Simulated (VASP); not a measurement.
# Li (Im-3m) in VASP: a series of runs

One crystal, Li, is run at these levels: PBE, LDA; tasks: single point.

Everything below comes from runs of VASP 6.6.1. Logs are shortened: lines on timing, memory, paths and dates and some standing lists are left out, and cuts for length are marked.

## Step 1: The structure

The structure is cubic, space group Im-3m (No. 229). The conventional cell has a = 3.509 Å, b = 3.509 Å, c = 3.509 Å, α = 90.00°, β = 90.00°, γ = 90.00°. Around Li (site symmetry m-3m) lie 8 Li at 3.04 Å.

## Step 2: Single point, PBE

Contents of INCAR:

```
SYSTEM = Li
  PREC = Accurate
  ENCUT = 520
  EDIFF = 1E-6
  ISMEAR = 0
  SIGMA = 0.05
  LREAL = .FALSE.
  LASPH = .TRUE.
  NELM = 80
  ALGO = Normal
  ISIF = 2
  LWAVE = .FALSE.
  LCHARG = .FALSE.
  GGA = PE
  NBANDS = 8
```

Contents of KPOINTS:

```
regular mesh
0
G
  8 8 8
  0 0 0
```

Contents of POSCAR:

```
Li
1.0
   -1.7546500000      1.7546500000      1.7546500000
    1.7546500000     -1.7546500000      1.7546500000
    1.7546500000      1.7546500000     -1.7546500000
Li
1
Direct
    0.0000000000      0.0000000000      0.0000000000
```

Potentials or basis: VASP PAW PBE potentials, release 64 (Li_sv).

Launch:

```bash
cat potpaw_PBE.64/Li_sv/POTCAR > POTCAR
mpirun -np 1 vasp_std > vasp.out
```

OUTCAR:

```text
SYSTEM = Li
   PREC = Accurate
   ENCUT = 520
   EDIFF = 1E-6
   ISMEAR = 0
   LREAL = .FALSE.
   LASPH = .TRUE.
   NELM = 80
   ISIF = 2
   GGA = PE

 ion  position               nearest neighbor table
   1  0.000  0.000  0.000-

  LATTYP: Found a body centered cubic cell.
 ALAT       =     3.5093000000

  Lattice vectors:

 A1 = (  -1.7546500000,   1.7546500000,   1.7546500000)
 A2 = (   1.7546500000,  -1.7546500000,   1.7546500000)
 A3 = (   1.7546500000,   1.7546500000,  -1.7546500000)

Analysis of symmetry for initial positions (statically):
=====================================================================
 Subroutine PRICEL returns:
 Original cell was already a primitive cell.

 Routine SETGRP: Setting up the symmetry group for a
 body centered cubic supercell.

 Subroutine GETGRP returns: Found 48 space group operations
 (whereof 48 operations were pure point group operations)
 out of a pool of 48 trial point group operations.

The static configuration has the point symmetry O_h .

Analysis of symmetry for dynamics (positions and initial velocities):
=====================================================================
 Subroutine PRICEL returns:
 Original cell was already a primitive cell.

 Routine SETGRP: Setting up the symmetry group for a
 body centered cubic supercell.

 Subroutine GETGRP returns: Found 48 space group operations
 (whereof 48 operations were pure point group operations)
 out of a pool of 48 trial point group operations.

The dynamic configuration has the point symmetry O_h .

 Subroutine INISYM returns: Found 48 space group operations
 (whereof 48 operations are pure point group operations),
 and found     1 'primitive' translations

----------------------------------------------------------------------------------------

                                     Primitive cell

  volume of cell :      21.6088

  direct lattice vectors                    reciprocal lattice vectors
    -1.754650000  1.754650000  1.754650000     0.000000000  0.284957114  0.284957114
     1.754650000 -1.754650000  1.754650000     0.284957114  0.000000000  0.284957114
     1.754650000  1.754650000 -1.754650000     0.284957114  0.284957114  0.000000000

  length of vectors
     3.039142950  3.039142950  3.039142950     0.402990215  0.402990215  0.402990215

  position of ions in fractional coordinates (direct lattice)
     0.000000000  0.000000000  0.000000000

  ion indices of the primitive-cell ions
   primitive index   ion index
                 1           1

----------------------------------------------------------------------------------------

 KPOINTS: regular mesh

Automatic generation of k-mesh.
 Grid dimensions read from file:
 generate k-points for:    8    8    8

 Generating k-lattice:

  Cartesian coordinates                     Fractional coordinates (reciprocal lattice)
     0.000000000  0.035619639  0.035619639     0.125000000  0.000000000  0.000000000
     0.035619639  0.000000000  0.035619639     0.000000000  0.125000000  0.000000000
     0.035619639  0.035619639  0.000000000     0.000000000  0.000000000  0.125000000

  Length of vectors
     0.050373777  0.050373777  0.050373777

  Shift w.r.t. Gamma in fractional coordinates (k-lattice)
     0.000000000  0.000000000  0.000000000

 Subroutine IBZKPT returns following result:
 ===========================================

 Found     29 irreducible k-points:

 Following reciprocal coordinates:
            Coordinates               Weight
  0.000000  0.000000  0.000000      1.000000
  0.125000  0.000000  0.000000     12.000000
  0.250000  0.000000  0.000000     12.000000
  0.375000  0.000000  0.000000     12.000000
  0.500000  0.000000  0.000000      6.000000
  0.125000  0.125000  0.000000     24.000000
[... 16 lines left out ...]
 -0.250000  0.250000  0.250000      6.000000
 -0.375000  0.375000  0.250000     24.000000
 [... further k-points ...]
   k-points           NKPTS =     29   k-points in BZ     NKDIM =     29   number of bands    NBANDS=      8
   number of dos      NEDOS =    301   number of ions     NIONS =      1
   total plane-waves  NPLWV =  13824
   dimension x,y,z NGX =    24 NGY =   24 NGZ =   24
   dimension x,y,z NGXF=    48 NGYF=   48 NGZF=   48
   ions per type =               1
   NGX,Y,Z   is equivalent  to a cutoff of  13.13, 13.13, 13.13 a.u.
   NGXF,Y,Z  is equivalent  to a cutoff of  26.26, 26.26, 26.26 a.u.
 SYSTEM =  Li
   PREC   = accura    normal or accurate (medium, high low for compatibility)
   ISTART =      0    job   : 0-new  1-cont  2-samecut
   ICHARG =      2    charge: 1-file 2-atom 10-const
   ISPIN  =      1    spin polarized calculation?
   LNONCOLLINEAR =      F non collinear calculations
   LSORBIT =      F    spin-orbit coupling
   LASPH  =      T    aspherical Exc in radial PAW
   ENCUT  =  520.0 eV  38.22 Ry    6.18 a.u.   5.65  5.65  5.65*2*pi/ulx,y,z
   NELM   =     80;   NELMIN=  2; NELMDL= -5     # of ELM steps
   EDIFF  = 0.1E-05   stopping-criterion for ELM
   LREAL  =      F    real-space projection
   EDIFFG = 0.1E-04   stopping-criterion for IOM
   NSW    =      0    number of steps for IOM
   IBRION =     -1    ionic relax: 0-MD 1-quasi-New 2-CG
   NFREE  =      0    steps in history (QN), initial steepest desc. (CG)
   ISIF   =      2    stress and relaxation
   ISYM   =      2    0-nonsym 1-usesym 2-fastsym
   POTIM  = 0.5000    time-step for ionic-motion
   TEBEG  =    0.0;   TEEND  =   0.0 temperature during run
   PSTRESS=    0.0 pullay stress
   NELECT =       3.0000    total number of electrons
   NUPDOWN=      -1.0000    fix difference up-down
   EMIN   =  10.00;   EMAX   =-10.00  energy-range for DOS
   EFERMI =   0.00;   METHOD = LEGACY
   ISMEAR =     0;   SIGMA  =   0.05  broadening in eV -4-tet -1-fermi 0-gaus
   EFERMI_NEDOS =   21; number of points for ismear=-14 and -15
   IALGO  =     38    algorithm
   IMIX   =      4    mixing-type and parameters
     AMIX     =   0.40;   BMIX     =  1.00
     AMIX_MAG =   1.60;   BMIX_MAG =  1.00
  volume/ion in A,a.u.               =      21.61       145.82
  Fermi-wavevector in a.u.,A,eV,Ry     =   0.847692  1.601906  9.776898  0.718582
  Thomas-Fermi vector in A             =   1.963238
   LORBIT       =      0    0 simple, 1 ext, 2 COOP (PROOUT), +10 PAW based schemes
   GGA     = PE    functional components
   LHFCALC =     F    Hartree Fock is set to
   AEXX    =    0.0000 exact exchange contribution
   IVDW    =     0    specifies the selected vdW correction
   LEPSILON=     F    determine dielectric tensor
   LRPA    =     F    only Hartree local field effects (RPA)
 non-spin polarized calculation
 Gauss-broadening in eV      SIGMA  =   0.05
  energy-cutoff  :      520.00
  volume of cell :       21.61
 maximum number of plane-waves:       603
   NGX = 11   NGY = 11   NGZ = 11

 number of electron       2.9999991 magnetization

 Free energy of the ion-electron system (eV)
  ---------------------------------------------------
  ext. energy  EPLUGINS =         0.00000000
  ---------------------------------------------------
  free energy    TOTEN  =        -1.88995880 eV

  energy without entropy =       -1.88839122  energy(sigma->0) =       -1.88917501

 E-fermi :   0.5124     XC(G=0):  -6.8904

 val. band max:        0.4180718026   @ k =   0.2500   0.2500   0.0000
 cond. band min:       0.5494122817   @ k =   0.3750   0.1250   0.0000
 fundamental gap:      0.1313404790
 Fermi energy:         0.5124239428

 k-point     1 :       0.0000    0.0000    0.0000
  band No.  band energies     occupation
      1     -46.1886      2.00000
      2      -3.0245      2.00000
      3      14.4010      0.00000
      4      14.4010      0.00000
      5      14.4011      0.00000
      6      19.0440      0.00000
      7      19.0440      0.00000
      8      19.0440      0.00000

 k-point     2 :       0.1250    0.0000    0.0000
  band No.  band energies     occupation
      1     -46.1863      2.00000
      2      -2.7354      2.00000
      3      12.5345      0.00000
      4      13.2833      0.00000
      5      13.9351      0.00000
      6      16.9374      0.00000
      7      16.9420      0.00000
      8      18.9019      0.00000

 k-point     3 :       0.2500    0.0000    0.0000
  band No.  band energies     occupation
      1     -46.1810      2.00000
      2      -1.8700      2.00000
      3       8.7664      0.00000
      4      11.7357      0.00000
      5      12.9202      0.00000
      6      15.0652      0.00000
      7      16.4332      0.00000
      8      19.3237      0.00000

 k-point     4 :       0.3750    0.0000    0.0000
  band No.  band energies     occupation
      1     -46.1757      2.00000
      2      -0.4770      2.00000
      3       5.3755      0.00000
      4      10.7124      0.00000
      5      12.0905      0.00000
      6      13.9294      0.00000
      7      16.6007      0.00000
      8      20.7838      0.00000

 k-point     5 :       0.5000    0.0000    0.0000
  band No.  band energies     occupation
      1     -46.1736      2.00000
      2       0.7103      0.00000
      3       3.5028      0.00000
      4      10.3630      0.00000
      5      11.7893      0.00000
      6      13.5501      0.00000
      7      16.7676      0.00000
      8      22.1008      0.00000

 k-point     6 :       0.1250    0.1250    0.0000
  band No.  band energies     occupation
      1     -46.1826      2.00000
      2      -2.1566      2.00000
      3      10.5496      0.00000
      4      11.0464      0.00000
      5      12.6495      0.00000
      6      16.5098      0.00000
      7      16.8321      0.00000
      8      19.1590      0.00000

 k-point     7 :       0.2500    0.1250    0.0000
  band No.  band energies     occupation
      1     -46.1773      2.00000
      2      -1.0066      2.00000
      3       7.0502      0.00000
      4       9.6454      0.00000
      5      11.5326      0.00000
      6      16.2842      0.00000
      7      16.9097      0.00000
      8      20.0717      0.00000

 k-point     8 :       0.3750    0.1250    0.0000
  band No.  band energies     occupation
      1     -46.1735      2.00000
      2       0.5494      0.29547
      3       4.1631      0.00000
      4       8.9793      0.00000
      5      10.9166      0.00000
      6      15.8714      0.00000
      7      17.4066      0.00000
      8      21.3954      0.00000

 k-point     9 :       0.2500    0.2500    0.0000
  band No.  band energies     occupation
      1     -46.1735      2.00000
      2       0.4181      1.99239
      3       5.1858      0.00000
      4       7.3050      0.00000
      5      10.8567      0.00000
      6      17.2355      0.00000
      7      17.9912      0.00000
      8      21.9572      0.00000

 k-point    10 :       0.3750    0.2500    0.0000
  band No.  band energies     occupation
      1     -46.1720      2.00000
      2       1.8352      0.00000
      3       3.4117      0.00000
      4       6.6877      0.00000
      5      10.6245      0.00000
      6      17.6290      0.00000
      7      19.1069      0.00000
      8      19.9739      0.00000
[... 78 lines left out ...]
 k-point    18 :      -0.2500    0.3750    0.1250
  band No.  band energies     occupation
      1     -46.1743      2.00000
      2      -0.4037      2.00000
      3       6.9636      0.00000
      4       8.1927      0.00000
      5      12.6424      0.00000
      6      13.3831      0.00000
      7      17.5769      0.00000
      8      20.7871      0.00000

 k-point    19 :       0.5000    0.5000    0.1250
  band No.  band energies     occupation
      1     -46.1720      2.00000
      2       1.0831      0.00000
      3       3.6454      0.00000
      4       8.9096      0.00000
      5      11.7016      0.00000
      6      15.7480      0.00000
      7      15.8248      0.00000
      8      19.3155      0.00000

 k-point    20 :      -0.3750    0.5000    0.1250
  band No.  band energies     occupation
      1     -46.1709      2.00000
      2       1.2222      0.00000
      3       4.3825      0.00000
      4       7.3014      0.00000
      5      12.2440      0.00000
      6      14.3940      0.00000
      7      17.2058      0.00000
      8      18.4495      0.00000

 k-point    21 :      -0.3750   -0.3750    0.1250
  band No.  band energies     occupation
      1     -46.1696      2.00000
      2       2.9447      0.00000
      3       2.9447      0.00000
      4       6.2167      0.00000
      5      12.6425      0.00000
      6      15.2138      0.00000
      7      15.2138      0.00000
      8      18.7073      0.00000

 k-point    22 :       0.2500    0.2500    0.2500
  band No.  band energies     occupation
      1     -46.1722      2.00000
      2       3.7150      0.00000
      3       3.7150      0.00000
      4       3.7151      0.00000
      5       8.3476      0.00000
      6      23.0379      0.00000
      7      23.0379      0.00000
      8      23.0379      0.00000

 k-point    23 :      -0.2500    0.2500    0.2500
  band No.  band energies     occupation
      1     -46.1747      2.00000
      2      -0.6746      2.00000
      3       8.6338      0.00000
      4       8.6339      0.00000
      5      10.9978      0.00000
      6      12.5187      0.00000
      7      20.4078      0.00000
      8      20.4078      0.00000

 k-point    24 :      -0.3750    0.3750    0.2500
  band No.  band energies     occupation
      1     -46.1702      2.00000
      2       0.7914      0.00000
      3       6.1037      0.00000
      4       7.5582      0.00000
      5      10.8421      0.00000
      6      12.6966      0.00000
      7      17.0053      0.00000
      8      20.0139      0.00000

 [... further k-points ...]
[... 5 lines left out ...]
  --------------------------------------------------------------------------------------
  -------------------------------------------------------------------------------------
  Total       -0.1089896     -0.1089896     -0.1089896      0.0000000     -0.0000000      0.0000000
  in kB       -8.0809787     -8.0809787     -8.0809787      0.0000000     -0.0000000      0.0000000
  external PRESSURE =      -8.0809787 kB  Pullay stress =       0.0000000 kB

 VOLUME and BASIS-vectors are now :
 -----------------------------------------------------------------------------
  energy-cutoff  :      520.00
  volume of cell :       21.61
      direct lattice vectors                 reciprocal lattice vectors
    -1.754650000  1.754650000  1.754650000     0.000000000  0.284957114  0.284957114
     1.754650000 -1.754650000  1.754650000     0.284957114  0.000000000  0.284957114
     1.754650000  1.754650000 -1.754650000     0.284957114  0.284957114  0.000000000

 POSITION                                       TOTAL-FORCE (eV/Angst)
 -----------------------------------------------------------------------------------
      0.00000      0.00000      0.00000         0.000000      0.000000      0.000000
 -----------------------------------------------------------------------------------
    total drift:                                0.000000      0.000000      0.000000

  FREE ENERGIE OF THE ION-ELECTRON SYSTEM (eV)
  ---------------------------------------------------
  free  energy   TOTEN  =        -1.8899588041 eV

  energy  without entropy=       -1.8883912157  energy(sigma->0) =       -1.88917501
```

It took 2.6 s on 1 thread of Intel Xeon 6975P-C (Granite Rapids), shared host; peak memory 0.12 GiB.

What came out:

```yaml
Free_energy: -1.8900 eV
Band_gap_on_the_k_mesh: none (metal or under the smearing width)
```

Levels at points of the mesh, in eV from the Fermi level:
| k point | band 1 | band 2 | band 3 | band 4 |
| --- | --- | --- | --- | --- |
| (0.00, 0.00, 0.00) | -46.70 | -3.54 | 13.89 | 13.89 |
| (0.50, 0.00, 0.00) | -46.69 | 0.20 | 2.99 | 9.85 |
| (0.50, 0.50, 0.50) | -46.68 | 5.23 | 5.23 | 5.23 |

Caveat: the cutoff is under 1.25 times the usual one of these potentials, so pressure, stress and relaxed cells hold a basis-set (Pulay) error.

## Step 3: Single point, LDA

Contents of INCAR:

```
ALGO = Normal ; EDIFF = 1E-6
ENCUT = 520 ; ISIF = 2
ISMEAR = -1 ; LASPH = True
LCHARG = False ; LREAL = False
LWAVE = False ; NBANDS = 8
NELM = 80 ; PREC = Accurate
SIGMA = 0.05
```

Contents of KPOINTS:

```
k-points
0
Gamma
  9 9 9
```

POSCAR is that of step 2.

Potentials or basis: VASP PAW LDA potentials, release 64 (Li_sv).

Launch:

```bash
cat potpaw_LDA.64/Li_sv/POTCAR > POTCAR
mpirun -np 1 vasp_std > vasp.out
```

It took 2.3 s on 1 thread of Intel Xeon 6975P-C (Granite Rapids), shared host; peak memory 0.11 GiB.

It converged, with:

* Free energy: -2.0362 eV
* Band gap on the k mesh: none (metal or under the smearing width)

Levels at points of the mesh, in eV from the Fermi level:
```csv
k point,band 1,band 2,band 3,band 4,band 5,band 6
"(0.00, 0.00, 0.00)",-45.73,-3.40,13.71,13.71,13.71,18.59
```

Caveat: the cutoff is under 1.25 times the usual one of these potentials, so pressure, stress and relaxed cells hold a basis-set (Pulay) error.

## Step 4: Single point, LDA

Contents of INCAR:

```
SYSTEM = Li
PREC = Accurate ; ENCUT = 520
EDIFF = 1E-7 ; ISMEAR = -1
SIGMA = 0.025 ; LREAL = .FALSE.
LASPH = .TRUE. ; NELM = 60
ALGO = Fast ; ISIF = 2
LWAVE = .FALSE. ; LCHARG = .FALSE.
GGA = CA ; NBANDS = 8
```

Contents of KPOINTS:

```
regular mesh
0
G
  9 9 9
  0 0 0
```

POSCAR is that of step 3.

Launch:

```bash
cat potpaw_LDA.64/Li_sv/POTCAR > POTCAR
mpirun -np 1 vasp_std > vasp.out
```

Run time: 3.5 s. Hardware: 1 thread of Intel Xeon 6975P-C (Granite Rapids), shared host; peak memory 0.11 GiB.

Results (log left out):

- Free energy: -2.0338 eV
- Band gap on the k mesh: none (metal or under the smearing width)

Levels at points of the mesh, in eV from the Fermi level:
```tsv
k point	band 1	band 2	band 3	band 4	band 5	band 6
(0.00, 0.00, 0.00)	-45.71	-3.38	13.73	13.73	13.73	18.61
```

Caveat: the cutoff is under 1.25 times the usual one of these potentials, so pressure, stress and relaxed cells hold a basis-set (Pulay) error.

[end of part 1 of 2]
